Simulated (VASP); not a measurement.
# NaTiO2 (R-3m) in VASP: notebook

Runs on NaTiO2. Level: PBEsol. Tasks: single point.

Program: VASP 6.6.1. These are calculated values, not measurements. Logs are shortened: lines on timing, memory, paths and dates and some standing lists are left out, and cuts for length are marked.

### 1 The cell of the first run

The structure is trigonal, space group R-3m (No. 166). Conventional cell: a = 2.909 Å, b = 2.909 Å, c = 15.638 Å, α = 90.00°, β = 90.00°, γ = 120.00°. Within 3.2 Å of Na (site symmetry -3m) lie 6 O at 2.26 Å and 6 Na at 2.91 Å and 6 Ti at 3.10 Å. Ti (site symmetry -3m) has 6 O at 2.00 Å within 2.7 Å. Within 3.0 Å of O (site symmetry 3m) lie 3 Ti at 2.00 Å and 3 Na at 2.26 Å and 9 O at 2.75 to 2.91 Å.

### 2 Single point, PBEsol

Input file INCAR:

```
SYSTEM = NaTiO2
PREC     = Accurate       ! precision mode
ENCUT    = 520            ! plane-wave cutoff, eV
EDIFF    = 1E-6           ! SCF threshold, eV
ISMEAR   = -1             ! smearing method
SIGMA    = 0.1            ! smearing width, eV
LREAL    = .False.        ! projectors in reciprocal space
LASPH    = .True.         ! aspherical terms in the spheres
NELM     = 60             ! most SCF steps
ALGO     = Normal         ! electronic algorithm
ISIF     = 2              ! what is computed and relaxed
LWAVE    = .False.        ! write WAVECAR
LCHARG   = .False.        ! write CHGCAR
GGA      = PS             ! functional
NBANDS   = 24             ! bands
```

Input file KPOINTS:

```
Automatic mesh
0
Gamma
  10 10 10
  0 0 0
```

Input file POSCAR:

```
NaTiO2
1.0
    1.4545976174      0.8398125969      5.2127206345
   -1.4545976174      0.8398125969      5.2127206345
    0.0000000000     -1.6796251938      5.2127206345
Na Ti O
1 1 2
Direct
    0.0000000000      0.0000000000      0.0000000000
    0.5000000000      0.5000000000      0.5000000000
    0.7638040000      0.7638040000      0.7638040000
    0.2361960000      0.2361960000      0.2361960000
```

Potentials or basis: VASP PAW PBE potentials, release 64 (Na_pv, Ti_sv, O).

The run is started by

```bash
$ cat potpaw_PBE.64/Na_pv/POTCAR potpaw_PBE.64/Ti_sv/POTCAR potpaw_PBE.64/O/POTCAR > POTCAR
$ mpirun -np 1 vasp_std > vasp.out
```

OUTCAR:

```text
SYSTEM = NaTiO2
   PREC = Accurate
   ENCUT = 520
   EDIFF = 1E-6
   ISMEAR = -1
   LREAL = .False.
   LASPH = .True.
   NELM = 60
   ISIF = 2
   GGA = PS

 ion  position               nearest neighbor table
   1  0.000  0.000  0.000-   3 2.26   3 2.26   4 2.26   4 2.26   3 2.26   4 2.26
   2  0.500  0.500  0.500-   4 2.00   4 2.00   3 2.00   3 2.00   4 2.00   3 2.00
   3  0.764  0.764  0.764-   2 2.00   2 2.00   2 2.00   1 2.26   1 2.26   1 2.26
   4  0.236  0.236  0.236-   2 2.00   2 2.00   2 2.00   1 2.26   1 2.26   1 2.26

  LATTYP: Found a trigonal (rhomboedric) cell.
 ALAT       =     5.4766409267
 COS(alpha) =     0.8589128682

  Lattice vectors:

 A1 = (   1.4545976174,   0.8398125969,   5.2127206345)
 A2 = (  -1.4545976174,   0.8398125969,   5.2127206345)
 A3 = (   0.0000000000,  -1.6796251938,   5.2127206345)

Analysis of symmetry for initial positions (statically):
=====================================================================
 Subroutine PRICEL returns:
 Original cell was already a primitive cell.

 Routine SETGRP: Setting up the symmetry group for a
 trigonal (rhombohedral) supercell.

 Subroutine GETGRP returns: Found 12 space group operations
 (whereof 12 operations were pure point group operations)
 out of a pool of 12 trial point group operations.

The static configuration has the point symmetry D_3d.

Analysis of symmetry for dynamics (positions and initial velocities):
=====================================================================
 Subroutine PRICEL returns:
 Original cell was already a primitive cell.

 Routine SETGRP: Setting up the symmetry group for a
 trigonal (rhombohedral) supercell.

 Subroutine GETGRP returns: Found 12 space group operations
 (whereof 12 operations were pure point group operations)
 out of a pool of 12 trial point group operations.

The dynamic configuration has the point symmetry D_3d.

 Subroutine INISYM returns: Found 12 space group operations
 (whereof 12 operations are pure point group operations),
 and found     1 'primitive' translations

----------------------------------------------------------------------------------------

                                     Primitive cell

  volume of cell :      38.2068

  direct lattice vectors                    reciprocal lattice vectors
     1.454597617  0.839812597  5.212720635     0.343737673  0.198456974  0.063946134
    -1.454597617  0.839812597  5.212720635    -0.343737673  0.198456974  0.063946134
     0.000000000 -1.679625194  5.212720635     0.000000000 -0.396913948  0.063946134

  length of vectors
     5.476640927  5.476640927  5.476641051     0.402032171  0.402032171  0.402032076

  position of ions in fractional coordinates (direct lattice)
     0.000000000  0.000000000  0.000000000
     0.500000000  0.500000000  0.500000000
     0.763804000  0.763804000  0.763804000
     0.236196000  0.236196000  0.236196000

  ion indices of the primitive-cell ions
   primitive index   ion index
                 1           1
                 2           2
                 3           3
                 4           4

----------------------------------------------------------------------------------------

 KPOINTS: Automatic mesh

Automatic generation of k-mesh.
 Grid dimensions read from file:
 generate k-points for:   10   10   10

 Generating k-lattice:

  Cartesian coordinates                     Fractional coordinates (reciprocal lattice)
     0.034373767  0.019845697  0.006394613     0.100000000  0.000000000  0.000000000
    -0.034373767  0.019845697  0.006394613     0.000000000  0.100000000  0.000000000
     0.000000000 -0.039691395  0.006394613     0.000000000  0.000000000  0.100000000

  Length of vectors
     0.040203217  0.040203217  0.040203208

  Shift w.r.t. Gamma in fractional coordinates (k-lattice)
     0.000000000  0.000000000  0.000000000

 Subroutine IBZKPT returns following result:
 ===========================================

 Found    116 irreducible k-points:

 Following reciprocal coordinates:
            Coordinates               Weight
  0.000000  0.000000  0.000000      1.000000
  0.100000  0.000000  0.000000      6.000000
  0.200000  0.000000  0.000000      6.000000
  0.300000  0.000000  0.000000      6.000000
  0.400000  0.000000  0.000000      6.000000
  0.500000  0.000000  0.000000      3.000000
[... 16 lines left out ...]
  0.300000  0.300000  0.000000      6.000000
  0.400000  0.300000  0.000000     12.000000
 [... further k-points ...]
   k-points           NKPTS =    116   k-points in BZ     NKDIM =    116   number of bands    NBANDS=     24
   number of dos      NEDOS =    301   number of ions     NIONS =      4
   total plane-waves  NPLWV =  74088
   dimension x,y,z NGX =    42 NGY =   42 NGZ =   42
   dimension x,y,z NGXF=    84 NGYF=   84 NGZF=   84
   ions per type =               1   1   2
   NGX,Y,Z   is equivalent  to a cutoff of  12.75, 12.75, 12.75 a.u.
   NGXF,Y,Z  is equivalent  to a cutoff of  25.50, 25.50, 25.50 a.u.
 SYSTEM =  NaTiO2
   PREC   = accura    normal or accurate (medium, high low for compatibility)
   ISTART =      0    job   : 0-new  1-cont  2-samecut
   ICHARG =      2    charge: 1-file 2-atom 10-const
   ISPIN  =      1    spin polarized calculation?
   LNONCOLLINEAR =      F non collinear calculations
   LSORBIT =      F    spin-orbit coupling
   LASPH  =      T    aspherical Exc in radial PAW
   ENCUT  =  520.0 eV  38.22 Ry    6.18 a.u.  10.18 10.18 10.18*2*pi/ulx,y,z
   NELM   =     60;   NELMIN=  2; NELMDL= -5     # of ELM steps
   EDIFF  = 0.1E-05   stopping-criterion for ELM
   LREAL  =      F    real-space projection
   EDIFFG = 0.1E-04   stopping-criterion for IOM
   NSW    =      0    number of steps for IOM
   IBRION =     -1    ionic relax: 0-MD 1-quasi-New 2-CG
   NFREE  =      0    steps in history (QN), initial steepest desc. (CG)
   ISIF   =      2    stress and relaxation
   ISYM   =      2    0-nonsym 1-usesym 2-fastsym
   POTIM  = 0.5000    time-step for ionic-motion
   TEBEG  =    0.0;   TEEND  =   0.0 temperature during run
   PSTRESS=    0.0 pullay stress
   NELECT =      31.0000    total number of electrons
   NUPDOWN=      -1.0000    fix difference up-down
   EMIN   =  10.00;   EMAX   =-10.00  energy-range for DOS
   EFERMI =   0.00;   METHOD = LEGACY
   ISMEAR =    -1;   SIGMA  =   0.10  broadening in eV -4-tet -1-fermi 0-gaus
   EFERMI_NEDOS =   21; number of points for ismear=-14 and -15
   IALGO  =     38    algorithm
   IMIX   =      4    mixing-type and parameters
     AMIX     =   0.40;   BMIX     =  1.00
     AMIX_MAG =   1.60;   BMIX_MAG =  1.00
  volume/ion in A,a.u.               =       9.55        64.46
  Fermi-wavevector in a.u.,A,eV,Ry     =   1.526916  2.885452 31.721599  2.331472
  Thomas-Fermi vector in A             =   2.634884
   LORBIT       =      0    0 simple, 1 ext, 2 COOP (PROOUT), +10 PAW based schemes
   GGA     = PS    functional components
   LHFCALC =     F    Hartree Fock is set to
   AEXX    =    0.0000 exact exchange contribution
   IVDW    =     0    specifies the selected vdW correction
   LEPSILON=     F    determine dielectric tensor
   LRPA    =     F    only Hartree local field effects (RPA)
 non-spin polarized calculation
  energy-cutoff  :      520.00
  volume of cell :       38.21
 maximum number of plane-waves:      1063
 NGX is ok and might be reduce to    42
   NGX = 21   NGY = 21   NGZ = 21

 number of electron      31.0000000 magnetization

 Free energy of the ion-electron system (eV)
  ---------------------------------------------------
  ext. energy  EPLUGINS =         0.00000000
  ---------------------------------------------------
  free energy    TOTEN  =       -30.08814660 eV

  energy without entropy =      -30.02412005  energy(sigma->0) =      -30.05613332

 E-fermi :   8.5035     XC(G=0): -11.9624

 val. band max:        8.4971401310   @ k =   0.3000   0.3000   0.1000
 cond. band min:       8.5192355087   @ k =  -0.3000   0.5000   0.1000
 fundamental gap:      0.0220953777
 Fermi energy:         8.5034943035

 k-point     1 :       0.0000    0.0000    0.0000
  band No.  band energies     occupation
      1     -49.5101      2.00000
      2     -25.9672      2.00000
      3     -25.6553      2.00000
      4     -25.6553      2.00000
      5     -16.0603      2.00000
      6     -15.8005      2.00000
[... 16 lines left out ...]
     23      17.0666      0.00000
     24      22.8504      0.00000

 k-point     2 :       0.1000    0.0000    0.0000
  band No.  band energies     occupation
      1     -49.5004      2.00000
      2     -25.9477      2.00000
      3     -25.7318      2.00000
      4     -25.6696      2.00000
      5     -16.0466      2.00000
      6     -15.8431      2.00000
[... 16 lines left out ...]
     23      17.1803      0.00000
     24      22.1990      0.00000

 k-point     3 :       0.2000    0.0000    0.0000
  band No.  band energies     occupation
      1     -49.4748      2.00000
      2     -25.9336      2.00000
      3     -25.8900      2.00000
      4     -25.7068      2.00000
      5     -16.0099      2.00000
      6     -15.9471      2.00000
[... 16 lines left out ...]
     23      17.5931      0.00000
     24      21.0986      0.00000

 k-point     4 :       0.3000    0.0000    0.0000
  band No.  band energies     occupation
      1     -49.4429      2.00000
      2     -26.1630      2.00000
      3     -25.8292      2.00000
      4     -25.7524      2.00000
      5     -16.0741      2.00000
      6     -15.9550      2.00000
[... 16 lines left out ...]
     23      18.1182      0.00000
     24      20.4265      0.00000

 k-point     5 :       0.4000    0.0000    0.0000
  band No.  band energies     occupation
      1     -49.4170      2.00000
      2     -26.3454      2.00000
      3     -25.7890      2.00000
      4     -25.7760      2.00000
      5     -16.1691      2.00000
      6     -15.9125      2.00000
[... 16 lines left out ...]
     23      17.5980      0.00000
     24      20.6793      0.00000

 k-point     6 :       0.5000    0.0000    0.0000
  band No.  band energies     occupation
      1     -49.4071      2.00000
      2     -26.4138      2.00000
      3     -25.8030      2.00000
      4     -25.7555      2.00000
      5     -16.2050      2.00000
      6     -15.8959      2.00000
[... 16 lines left out ...]
     23      16.7780      0.00000
     24      21.1472      0.00000
[... 379 lines left out ...]
 k-point    21 :      -0.3000    0.2000    0.0000
  band No.  band energies     occupation
      1     -49.4071      2.00000
      2     -26.2854      2.00000
      3     -25.9418      2.00000
      4     -25.7567      2.00000
      5     -16.1293      2.00000
      6     -15.9465      2.00000
[... 16 lines left out ...]
     23      18.4692      0.00000
     24      20.6237      0.00000

 k-point    22 :      -0.2000    0.2000    0.0000
  band No.  band energies     occupation
      1     -49.4281      2.00000
      2     -26.1949      2.00000
      3     -25.8602      2.00000
      4     -25.7911      2.00000
      5     -16.0850      2.00000
      6     -15.9418      2.00000
[... 16 lines left out ...]
     23      18.2183      0.00000
     24      20.6640      0.00000

 k-point    23 :       0.3000    0.3000    0.0000
  band No.  band energies     occupation
      1     -49.4429      2.00000
      2     -26.1633      2.00000
      3     -25.8294      2.00000
      4     -25.7524      2.00000
      5     -16.0706      2.00000
      6     -15.9556      2.00000
[... 16 lines left out ...]
     23      17.7376      0.00000
     24      19.8466      0.00000

 k-point    24 :       0.4000    0.3000    0.0000
  band No.  band energies     occupation
      1     -49.4251      2.00000
      2     -26.2568      2.00000
      3     -25.8206      2.00000
      4     -25.7863      2.00000
      5     -16.1136      2.00000
      6     -15.9285      2.00000
[... 16 lines left out ...]
     23      18.0082      0.00000
     24      19.8142      0.00000

 [... further k-points ...]

------------------------ aborting loop because EDIFF is reached ----------------------------------------

  FORCE on cell =-STRESS in cart. coord.  units (eV):
  Direction    XX          YY          ZZ          XY          YZ          ZX
  --------------------------------------------------------------------------------------
  -------------------------------------------------------------------------------------
  Total        3.6704480      3.6704503      5.1996705     -0.0000000     -0.0000000      0.0000000
  in kB      153.9177466    153.9178459    218.0446554     -0.0000000     -0.0000000      0.0000000
  external PRESSURE =     175.2934160 kB  Pullay stress =       0.0000000 kB

 VOLUME and BASIS-vectors are now :
 -----------------------------------------------------------------------------
  energy-cutoff  :      520.00
  volume of cell :       38.21
      direct lattice vectors                 reciprocal lattice vectors
     1.454597617  0.839812597  5.212720635     0.343737673  0.198456974  0.063946134
    -1.454597617  0.839812597  5.212720635    -0.343737673  0.198456974  0.063946134
     0.000000000 -1.679625194  5.212720635     0.000000000 -0.396913948  0.063946134

 POSITION                                       TOTAL-FORCE (eV/Angst)
 -----------------------------------------------------------------------------------
      0.00000      0.00000      0.00000        -0.000000      0.000000      0.000000
      0.00000      0.00000      7.81908         0.000000      0.000000      0.000000
      0.00000      0.00000     11.94449        -0.000000      0.000000     -1.068030
      0.00000      0.00000      3.69367        -0.000000      0.000000      1.068030
 -----------------------------------------------------------------------------------
    total drift:                                0.000000      0.000000      0.000000

  FREE ENERGIE OF THE ION-ELECTRON SYSTEM (eV)
  ---------------------------------------------------
  free  energy   TOTEN  =       -30.0881465977 eV

  energy  without entropy=      -30.0241200467  energy(sigma->0) =      -30.05613332
```

Run time: 2.7 min. Hardware: 1 thread of Intel Xeon Platinum 8559C (Emerald Rapids), shared host; peak memory 0.31 GiB.

What came out:

```yaml
Free_energy: -30.0881 eV
Pressure: 17.5 GPa
Largest_force: 1.068 eV/Å
Band_gap_on_the_k_mesh: zero (an odd number of electrons rules out a gap without spin polarisation)
```

Forces on the atoms (eV/Å):
```
Na   0.000  0.000  0.000
Ti   0.000  0.000  0.000
O    0.000  0.000 -1.068
O    0.000  0.000  1.068
```

Stress tensor (GPa, compression positive):
```
15.39  0.00  0.00
 0.00 15.39  0.00
 0.00  0.00 21.80
```

Caveat: the cell stands under pressure; the PAW data sets were made with another functional, which shifts forces and pressure a little; an odd number of electrons without spin polarisation forces a metal; a magnetic or distorted state may lie lower; semilocal functionals often make such compounds metallic where correlation or magnetic order opens a gap, which also shifts bond lengths.

[end of part 1 of 2]
